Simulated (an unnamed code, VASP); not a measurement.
**SnSb (Stistaite): VASP beside the unnamed code**

Wanted: the spread between two codes on one cell, functional and k mesh. The cell is taken from a series of runs on this material, whose earlier steps may have relaxed, scaled, displaced or heated it; both programs get it as it stands.

Calculated with the unnamed code; plane waves, with VASP 6.6.1 beside it; RPBE.

### 1. Starting point

The structure is trigonal, space group R-3m (No. 166). The conventional cell has a = 4.412 Å, b = 4.412 Å, c = 10.833 Å, α = 90.00°, β = 90.00°, γ = 120.00°. Nearest to Sn lie 6 Sb at 3.12 Å. Sb has 6 Sn at 3.12 Å nearest. Farther neighbours are not listed.

### 2. VASP: relaxation of cell and atoms, RPBE

The relaxed volume is the usual yardstick between codes: in a stiff, nearly cubic crystal its relative difference is about their pressure difference at one cell divided by the bulk modulus.

Lines of VASP's logs that name or quote its potential files are left out.

Contents of INCAR:

```
SYSTEM = SnSb
PREC = Accurate
ENCUT = 500
EDIFF = 1E-07
NELM = 120
ISMEAR = -1
SIGMA = 0.15
LREAL = .FALSE.
ALGO = Normal
GGA = RP
NBANDS = 15
LORBIT = 11
LWAVE = .FALSE.
LCHARG = .FALSE.
ISIF = 3
IBRION = 2
NSW = 80
EDIFFG = -0.005
LASPH = .TRUE.
GGA_COMPAT = .FALSE.
NELMIN = 4
KPAR = 2
```

Contents of POSCAR:

```
SnSb
1.0
    2.2061480000      1.2737200000      3.6110900000
   -2.2061480000      1.2737200000      3.6110900000
    0.0000000000     -2.5474410000      3.6110900000
Sn Sb
1 1
Direct
    0.0000000000      0.0000000000      0.0000000000
    0.5000000000      0.5000000000      0.5000000000
```

Contents of KPOINTS:

```
Automatic mesh
0
Gamma
12 12 12
0 0 0
```

Potentials, in the order of the species: Sn_d and Sb (PBE family, release 64).

Launch:

```console
$ mpirun -np 2 vasp_std
```

Numbers of over 12 decimals in the logs are rounded to 6 here.

The program printed:

```text
[banner, memory and clock lines left out]
running    2 mpi-ranks, on    1 nodes
 distrk:  each k-point on    1 cores,    2 groups
 distr:  one band on    1 cores,    1 groups

 POSCAR found type information on POSCAR SnSb
 POSCAR found :  2 types and       2 ions
|                                                                             |
|               ----> ADVICE to this user running VASP <----                  |
|                                                                             |
|     You enforced a specific xc type in the INCAR file but a different       |
|     [... a line on the potential file left out ...]
|     I HOPE YOU KNOW WHAT YOU ARE DOING!                                     |
|                                                                             |

 LDA part: xc-table for (Slater+PW92), standard interpolation
 POSCAR, INCAR and KPOINTS ok, starting setup
 FFT: planning ... GRIDC
 FFT: planning ... GRID_SOFT
 FFT: planning ... GRID
 WAVECAR not read
 entering main loop
       N       E                     dE             d eps       ncg     rms          rms(c)
DAV:   1     0.113169338323E+03    0.11317E+03   -0.86321E+03  5699   0.136E+03
DAV:   2     0.155715795117E+01   -0.11161E+03   -0.10930E+03  6279   0.343E+02
DAV:   3    -0.705159596367E+01   -0.86088E+01   -0.85390E+01  7154   0.872E+01
DAV:   4    -0.727058724889E+01   -0.21899E+00   -0.21891E+00  6556   0.150E+01
DAV:   5    -0.727975786955E+01   -0.91706E-02   -0.91705E-02  8358   0.288E+00    0.250E+00
DAV:   6    -0.727316359504E+01    0.65943E-02   -0.41531E-02  7521   0.225E+00    0.147E+00
DAV:   7    -0.727941100463E+01   -0.62474E-02   -0.18771E-02  7329   0.127E+00    0.358E-01
DAV:   8    -0.728041692559E+01   -0.10059E-02   -0.23442E-03  6358   0.483E-01    0.618E-02
DAV:   9    -0.728049958651E+01   -0.82661E-04   -0.15174E-04  7504   0.114E-01    0.277E-02
DAV:  10    -0.728052754392E+01   -0.27957E-04   -0.59960E-05  6384   0.469E-02    0.973E-03
DAV:  11    -0.728052944984E+01   -0.19059E-05   -0.15652E-06  7818   0.114E-02    0.299E-03
DAV:  12    -0.728052932182E+01    0.12802E-06   -0.11699E-06  6454   0.759E-03    0.976E-04
DAV:  13    -0.728052945666E+01   -0.13484E-06   -0.27544E-08  5607   0.127E-03    0.486E-04
DAV:  14    -0.728052952008E+01   -0.63416E-07   -0.61242E-09  4032   0.823E-04
   1 F= -.72805295E+01 E0= -.72408633E+01  d E =-.728053E+01
[...]
2 F= -.72806157E+01 E0= -.72406980E+01  d E =-.862170E-04
[...]
3 F= -.72806220E+01 E0= -.72407561E+01  d E =-.924920E-04
[...]
4 F= -.72806219E+01 E0= -.72407500E+01  d E =-.923885E-04
[...]
5 F= -.72806268E+01 E0= -.72407561E+01  d E =-.485733E-05
 ZBRENT: can't locate minimum, use default step
 trial-energy change:   -0.000005  1 .order   -0.000005   -0.000006   -0.000005
 step:   3.8549(harm=  5.4743)  dis= 0.00000  next Energy=    -7.280638 (dE=-0.158E-04)
 bond charge predicted
       N       E                     dE             d eps       ncg     rms          rms(c)
DAV:   1    -0.728071942154E+01   -0.92742E-04   -0.34269E-03  6363   0.454E-01    0.563E-02
DAV:   2    -0.728066825844E+01    0.51163E-04   -0.14958E-04  6664   0.180E-01    0.356E-02
DAV:   3    -0.728063327936E+01    0.34979E-04   -0.45508E-05  7558   0.154E-01    0.245E-03
DAV:   4    -0.728063368467E+01   -0.40531E-06   -0.68847E-06  6507   0.313E-02    0.207E-03
DAV:   5    -0.728063373025E+01   -0.45586E-07   -0.42179E-07  6508   0.110E-02
   6 F= -.72806337E+01 E0= -.72407668E+01  d E =-.118217E-04
 curvature:  -2.51 expect dE=-0.112E-05 dE for cont linesearch -0.225E-06
 trial: gam=-0.11537 g(F)=  0.532E-57 g(S)=  0.449E-06 ort = 0.737E-06 (trialstep = 0.154E+01)
 search vector abs. value=  0.359E-06
 reached required accuracy - stopping structural energy minimisation
```

From OUTCAR (step 2):

```text
ion  position               nearest neighbor table
   1  0.000  0.000  0.000-   2 3.12   2 3.12   2 3.12   2 3.12   2 3.12   2 3.12
   2  0.500  0.500  0.500-   1 3.12   1 3.12   1 3.12   1 3.12   1 3.12   1 3.12

  LATTYP: Found a trigonal (rhomboedric) cell.
 ALAT       =     4.4192106336
 COS(alpha) =     0.5015633908

 Subroutine GETGRP returns: Found 12 space group operations
 (whereof 12 operations were pure point group operations)

The static configuration has the point symmetry D_3d.

 Found    189 irreducible k-points:

   k-points           NKPTS =    189   k-points in BZ     NKDIM =    189   number of bands    NBANDS=     15

   dimension x,y,z NGX =    32 NGY =   32 NGZ =   32
   dimension x,y,z NGXF=    64 NGYF=   64 NGZF=   64

   ENCUT  =  500.0 eV  36.75 Ry    6.06 a.u.   8.06  8.06  8.06*2*pi/ulx,y,z

   NELECT =      19.0000    total number of electrons

 k-points in reciprocal lattice and weights: Automatic mesh
   0.00000000  0.00000000  0.00000000       0.001
   0.08333333 -0.00000000 -0.00000000       0.003
   0.16666667 -0.00000000 -0.00000000       0.003
   0.25000000 -0.00000000  0.00000000       0.003
   0.33333333 -0.00000000 -0.00000000       0.003
   0.41666667  0.00000000  0.00000000       0.003
   0.50000000 -0.00000000  0.00000000       0.002
   0.08333333  0.08333333 -0.00000000       0.003
   0.16666667  0.08333333  0.00000000       0.007
[...]
-0.41666667  0.50000000  0.41666667       0.003
   0.50000000  0.50000000  0.50000000       0.001

 average (electrostatic) potential at core
       1-100.5060       2 -86.0437

 E-fermi :   6.7162

 k-point     1 :       0.0000    0.0000    0.0000
  band No.  band energies     occupation
    ...
      6      -4.5761      2.00000
      7       3.9803      2.00000
      8       5.9810      1.98524
      9       5.9821      1.98513
     10       5.9821      1.98513
     11      11.1130      0.00000
     12      11.1130      0.00000
     13      11.1134      0.00000
     14      12.1055      0.00000
     15      12.1067      0.00000

 k-point     2 :       0.0833   -0.0000   -0.0000
  band No.  band energies     occupation
    ...
      6      -4.5026      2.00000
      7       3.4707      2.00000
      8       5.9917      1.98415
      9       5.9927      1.98405
     10       6.3399      1.84947
     11      10.7271      0.00000
     12      10.7273      0.00000
     13      10.8187      0.00000
     14      12.0192      0.00000
     15      12.2551      0.00000

 k-point     3 :       0.1667   -0.0000   -0.0000
  band No.  band energies     occupation
    ...
      5     -14.7605      2.00000
      6      -4.2837      2.00000
      7       2.4697      2.00000
      8       6.0312      1.97943
      9       6.0321      1.97931
     10       6.8871      0.48489
     11       9.9523      0.00000
     12       9.9524      0.00000
     13      10.1953      0.00000
     14      12.0919      0.00000
    ...

  Total       -0.0015108     -0.0015108     -0.0037477      0.0000000      0.0000000      0.0000000
  in kB       -0.0396266     -0.0396266     -0.0982982      0.0000000      0.0000000      0.0000000
  external PRESSURE =      -0.0591838 kB  Pullay stress =       0.0000000 kB

  energy-cutoff  :      500.00
  volume of cell :       61.08
      direct lattice vectors                 reciprocal lattice vectors
     2.210220057  1.276071004  3.609629844     0.226221818  0.130609208  0.092345584
    -2.210220057  1.276071004  3.609629844    -0.226221818  0.130609208  0.092345584
    -0.000000000 -2.552143009  3.609629843     0.000000000 -0.261218416  0.092345548

 POSITION                                       TOTAL-FORCE (eV/Angst)
 -----------------------------------------------------------------------------------
      0.00000      2.55214      7.21926         0.000000      0.000000      0.000000
     -0.00000     -0.00000      5.41444        -0.000000     -0.000000     -0.000000
 -----------------------------------------------------------------------------------
    total drift:                                0.000000      0.000000     -0.000000

  FREE ENERGIE OF THE ION-ELECTRON SYSTEM (eV)
  ---------------------------------------------------
  free  energy   TOTEN  =        -7.2806337303 eV

  energy  without entropy=       -7.2008998320  energy(sigma->0) =       -7.24076678

 reached required accuracy - stopping structural energy minimisation

 total charge
# of ion       s       p       d       tot
------------------------------------------
    1        1.251   0.905   9.976  12.131
    2        1.182   1.176   0.026   2.384
--------------------------------------------------
tot          2.433   2.081  10.002  14.515

[... 3 further parts left out ...]
```

This run has no spin polarisation. Its electron count is odd, so without a moment it is a metal by construction. The run keeps the 12 symmetry operations of its start, so it cannot find a distortion of lower symmetry.

### 3. The unnamed code: relaxation of cell and atoms, RPBE

The unnamed code runs on its default PAW (the set named soft_2) files.

The same cell, functional, mesh and smearing now go to the unnamed code, which takes its cutoff from its data sets.

Contents of input.yaml:

```yaml
crystal:
  lattice:
    - [2.2061482443, 1.2737202827, 3.6110897737]
    - [-2.2061482443, 1.2737202827, 3.6110897737]
    - [0.0, -2.5474405654, 3.6110897737]
  atoms:
    - { symbol: Sn, position: [0.0, 0.0, 0.0] }
    - { symbol: Sb, position: [0.5, 0.5, 0.5] }
kpoints:
  mp_grid: { grid: [12, 12, 12] }
hamiltonian:
  xc: rpbe
scf:
  occupations: { method: fermi_dirac, width: 0.15 }
output:
  forces: true
  stress: true
  eigenvalues: true
relax:
  adjacent_minimum: "off"
  f_tol: 0.001
  max_steps: 60
  cell: { stress_tol: 0.01 }
```

Launch:

```console
$ dft run input.yaml --threads 4 --pin off --max-ram 7168MiB --backend cpu --events-out ev --progress --plain --runs-dir out
```

The program printed:

```text
Engine: dft, aarch64-unknown-linux-gnu
Pseudopotentials: kind: paw
Pseudopotential: Sn, paw, valence charge 14, recommended cutoff 420 eV (normal), Sn.paw
Pseudopotential: Sb, paw, valence charge 15, recommended cutoff 420 eV (normal), Sb.paw
Functional definition: RPBE
  parameter kappa = 0.804
  parameter beta = 0.066725
  exchange = rpbe_x(kappa = kappa, mu = beta*pi^2/3)
  correlation = pbe_c(beta = beta)
Crystal: 2 atoms, lattice volume = 60.883 Å³
Basis set: ecut = 420 eV, 1243 PW (Γ), exchange–correlation on 60×60×60 points (8 copies of the dense FFT grid, shifted against one another)
Bands: 19, of which v1, the nominal top of the filled ones, is band 15 counted from 1 (14 counted from 0)
Symmetry: 12 space group operations
Space group: R-3m (ITA 166), of the structure as read, at distance tolerance 3.9e-5 Å
k-points: 189 of 1728
Non-local potential: Sn, projectors of the file, l = 0: 2, l = 1: 2, l = 2: 2, l = 3: 2
Non-local potential: Sb, projectors of the file, l = 0: 2, l = 1: 2, l = 2: 2, l = 3: 2
PAW form: soft (Blöchl's): semilocal exchange-correlation on the pseudo side does not see the compensation charge
PAW frozen core: Sn, regenerated for the run's functional, and the local potential with it (the file was generated under x = pbe(κ = 0.804, μ = 0.219515), c = pbe(β = 0.066725))
PAW frozen core: Sb, regenerated for the run's functional, and the local potential with it (the file was generated under x = pbe(κ = 0.804, μ = 0.219515), c = pbe(β = 0.066725))
PAW one-centre angular grid: Sn, 590 points (default); XC on 64 Gauss nodes
PAW one-centre angular grid: Sb, 590 points (default); XC on 64 Gauss nodes
Initial density: superposition of atomic densities (neutral atoms: chi_scale 0, normalization atom), corrected by the library's trained network
Initial wavefunctions: pseudopotential atomic-orbital guess
Functional: x = rpbe, c = pbe(β = 0.066725)
SCF iter   1: F=—  HF=-12525.971194 eV  |F-HF|=—  |Δ(HF+E_count)|=         —  Δρ=2.84e-3  dr2=2.22e-3  ethr=1.77e-3  ⟨swp⟩=5.9  Hψ=17801  notcnv=0
preconditioner: auto → Kerker (q_TF=auto, 2.411 Å⁻¹)  [metal: Δε(μ)=0.003 eV  Ē_g=8.596 eV  σ=0.150 eV  W_gap=0.00  n_scr=14 (ndim 8)  ℏωp=14.3 eV  f_vac=0.003  D(μ)=1.07/eV (n_scr^D=8)]
SCF iter   2: F=—  HF=-12525.969863 eV  |F-HF|=—  |Δ(HF+E_count)|=   1.33e-3  Δρ=1.12e-3  dr2=5.45e-4  ethr=7.64e-6  ⟨swp⟩=2.0  Hψ=7641  notcnv=0
SCF iter   3: F=—  HF=-12525.969835 eV  |F-HF|=—  |Δ(HF+E_count)|=   2.71e-5  Δρ=5.41e-4  dr2=1.63e-4  ethr=1.88e-6  ⟨swp⟩=1.0  Hψ=3591  notcnv=0
SCF iter   4: F=—  HF=-12525.969819 eV  |F-HF|=—  |Δ(HF+E_count)|=   1.63e-5  Δρ=1.07e-4  dr2=1.20e-5  ethr=5.61e-7  ⟨swp⟩=1.7  Hψ=3786  notcnv=0
SCF iter   5: F=—  HF=-12525.969820 eV  |F-HF|=—  |Δ(HF+E_count)|=   1.04e-6  Δρ=3.88e-5  dr2=9.36e-7  ethr=4.14e-8  ⟨swp⟩=2.0  Hψ=4451  notcnv=0
SCF iter   6: F=—  HF=-12525.969821 eV  |F-HF|=—  |Δ(HF+E_count)|=   9.10e-7  Δρ=1.27e-5  dr2=1.06e-7  ethr=3.23e-9  ⟨swp⟩=2.0  Hψ=5452  notcnv=0
SCF iter   7: F=-12525.969821 eV  HF=-12525.969821 eV  |F-HF|=1.91e-8  |Δ(HF+E_count)|=   2.18e-7  Δρ=4.62e-6  dr2=1.11e-8  ethr=3.45e-10  ⟨swp⟩=5.9  Hψ=15482  notcnv=0
SCF 1 converged in 7 iterations: F = -12525.969821 eV  dr2 = 1.11e-8
  greatest PAW one-centre occupation: 0.995 electrons in one spin orbital (limit 2), on the Sb atom at site 1 (counted from 0), in its partial waves of l = 2
relax step   1: F+E_penalty+E_count = -12525.96982132 eV  Δ(F+E_penalty+E_count) = +0.000e0 eV  max|allowed force component| = 1.718e-29 eV/Å  Δτ_max = 0.0000 Å  P = +0.190 GPa  Ω = 60.883 Å³  (7 SCF iters, dr2 threshold 1.00e-7 eV, accepted)
[...]
relax step   2: F+E_penalty+E_count = -12525.96989916 eV  Δ(F+E_penalty+E_count) = -7.784e-5 eV  max|allowed force component| = 1.020e-28 eV/Å  Δτ_max = 0.0000 Å  P = -0.060 GPa  Ω = 61.217 Å³  energy of the carried Pulay correction = -7.059e-5 eV  (4 SCF iters, dr2 threshold 1.10e-7 eV, accepted)
[...]
relax step   3: F+E_penalty+E_count = -12525.96993280 eV  Δ(F+E_penalty+E_count) = -3.365e-5 eV  max|allowed force component| = 1.688e-28 eV/Å  Δτ_max = 0.0000 Å  P = -0.003 GPa  Ω = 61.140 Å³  energy of the carried Pulay correction = -5.436e-5 eV  (3 SCF iters, dr2 threshold 1.50e-8 eV, accepted)
[...]
relax step   4: F+E_penalty+E_count = -12525.96993482 eV  Δ(F+E_penalty+E_count) = -2.020e-6 eV  max|allowed force component| = 2.030e-28 eV/Å  Δτ_max = 0.0000 Å  P = +0.000 GPa  Ω = 61.137 Å³  energy of the carried Pulay correction = -5.357e-5 eV  (4 SCF iters, dr2 threshold 4.24e-10 eV, accepted)
[...]
relax step   5: F+E_penalty+E_count = -12525.96999213 eV  Δ(F+E_penalty+E_count) = -5.731e-5 eV  max|allowed force component| = 6.942e-29 eV/Å  Δτ_max = 0.0000 Å  P = -0.000 GPa  Ω = 61.137 Å³  stress off target by 1.75e-3 GPa  SCF on the basis re-selected at this cell (its energy is not comparable with the rows above)  (6 SCF iters)
basis re-selected at this cell: Δ(F+E_penalty+E_count) = -5.731e-5 eV, ΔP = -0.000 GPa vs the last step (what re-selecting the basis moved, of the pressure what is left beyond the Pulay correction that the steps carried, after the strain that the cell walked since its last selection, with what the two solves' SCF thresholds leave and, on support functions, any second-order correction that the steps lacked; it is no m [...]
SCF converged after 6 iterations
Free energy (F): -12525.969992 eV
Harris-Foulkes:  -12525.969992 eV  (|F-HF|=3.64e-12)
Internal energy: -12525.890190 eV  (E = F + TS)
E sigma→0 (E₀):  -12525.930091 eV
Entropy (-TS):   -0.079802 eV (-39.901 meV/atom)
Fermi energy:    9.322246 eV
--- Per-component energies (eV) ---
  E_band       = -273.896647
  E_kinetic    = 391.172082
  E_local      = -2540.014031  (includes V_loc(G=0)·N_el)
  E_nonlocal   = 328.731145
  E_hartree    = 1293.001693
  E_xc         = -520.838553
  E_vxc        = -190.119998  (∫ρ·V_xc dr)
  E_paw        = -8728.671978  (= ΣΔE_a)
  E_vpaw       = -849.669214  (= ΣTr[D̂ρ^β])
  E_aug_tail   = -0.000002  (compensation charges beyond the density's cutoff)
  E_ewald      = -2749.287002
  E_core_change = 0.016456  (= ΣΔE_core)
  E_smearing   = -0.079802  (= −TS)
  E_closure    = -0.000000  (closes the sum)
  Σ components = -12525.969992   (vs F -12525.969992, Δ=0.00e0)
--- Forces (eV/Å), atoms counted from 1 ---
  atom   1  Sn     0.00000000     0.00000000     0.00000000
  atom   2  Sb    -0.00000000    -0.00000000    -0.00000000
  max |Σ_I F_I| component: 1.30e-28 eV/Å
--- Stress (GPa, compression-positive) ---
        0.000443      -0.000000      -0.000000
       -0.000000       0.000443       0.000000
       -0.000000       0.000000      -0.001753
  P = ⅓ Tr σ = -0.0003 GPa (-0.003 kbar)
--- Band table (eV; the first three rows and the last of 189) ---
  k-point 0: bands = [... 11 lower, 6.5796, 8.5876, 8.5886, 8.5886, 13.7187, 13.7187, 13.7191, 14.7437]
  k-point 1: bands = [... 11 lower, 6.0724, 8.5984, 8.5992, 8.9445, 13.3351, 13.3353, 13.4254, 14.6504]
  k-point 2: bands = [... 11 lower, 5.0742, 8.6379, 8.6386, 9.4902, 12.5609, 12.5610, 12.8022, 14.7176]
  k-point 188: bands = [... 11 lower, 1.5618, 9.1670, 9.1670, 10.2655, 10.2655, 10.5301, 10.7769, 18.4532]
--- Relaxed structure (4 steps of the walk, 4 accepted, 1 SCFs on fresh bases) ---
  F+E_penalty+E_count = -12525.96999213 eV   max|allowed force component| = 6.942e-29 eV/Å   (the final SCF, on the basis selected at the relaxed cell)
  cell:  # Å, volume = 61.1366 Å³
    - [2.210869, 1.276446, 3.610648]
    - [-2.210869, 1.276446, 3.610648]
    - [0, -2.552891, 3.610648]
  atoms:
    - { symbol: Sn, position: [0, 0, 0] }
    - { symbol: Sb, position: [0.500000, 0.500000, 0.500000] }
```

Run time: 12 s. Hardware: 4 threads of Arm Neoverse V2, shared host; peak memory 0.52 GiB.

The column dr2 measures how far the density is from self-consistency, as an energy; F and HF (Harris–Foulkes) agree once it is small.

### 4. Differences

Known differences besides the potentials themselves: the data sets hold 29 valence electrons in the unnamed code (on its default PAW (the set named soft_2) files) and 19 in VASP; the cutoff is 420 eV in the unnamed code and 500 eV in VASP; the unnamed code makes its cores anew for this functional, VASP keeps those of its PBE data sets; the unnamed code adds a Pulay correction to the stress that steers its cell, VASP none. Total energies have different zeros and are not compared.

Compared:

```csv
quantity,unnamed code,VASP,difference
volume (Å³),61.14,61.08,+0.09 %
"edge a after relaxation, in the typed setting (Å)",4.422,4.421,+0.03 %
```

[end of part 1 of 2]

[Lines on the potential files, build, host, timing and source positions are cut from VASP's logs without a mark.]

[Logs are printed without paths, hosts, clocks, repeated set-up lines and the standing remarks that a program may print on its own settings, such as how far it seeks lower states.]

[Hosts, paths, dates, database ids (printed as entryN), source tags and the programs' standing remarks are cut or masked in the printed files.]

[VASP runs that did not converge can be left out without a line of their own.]
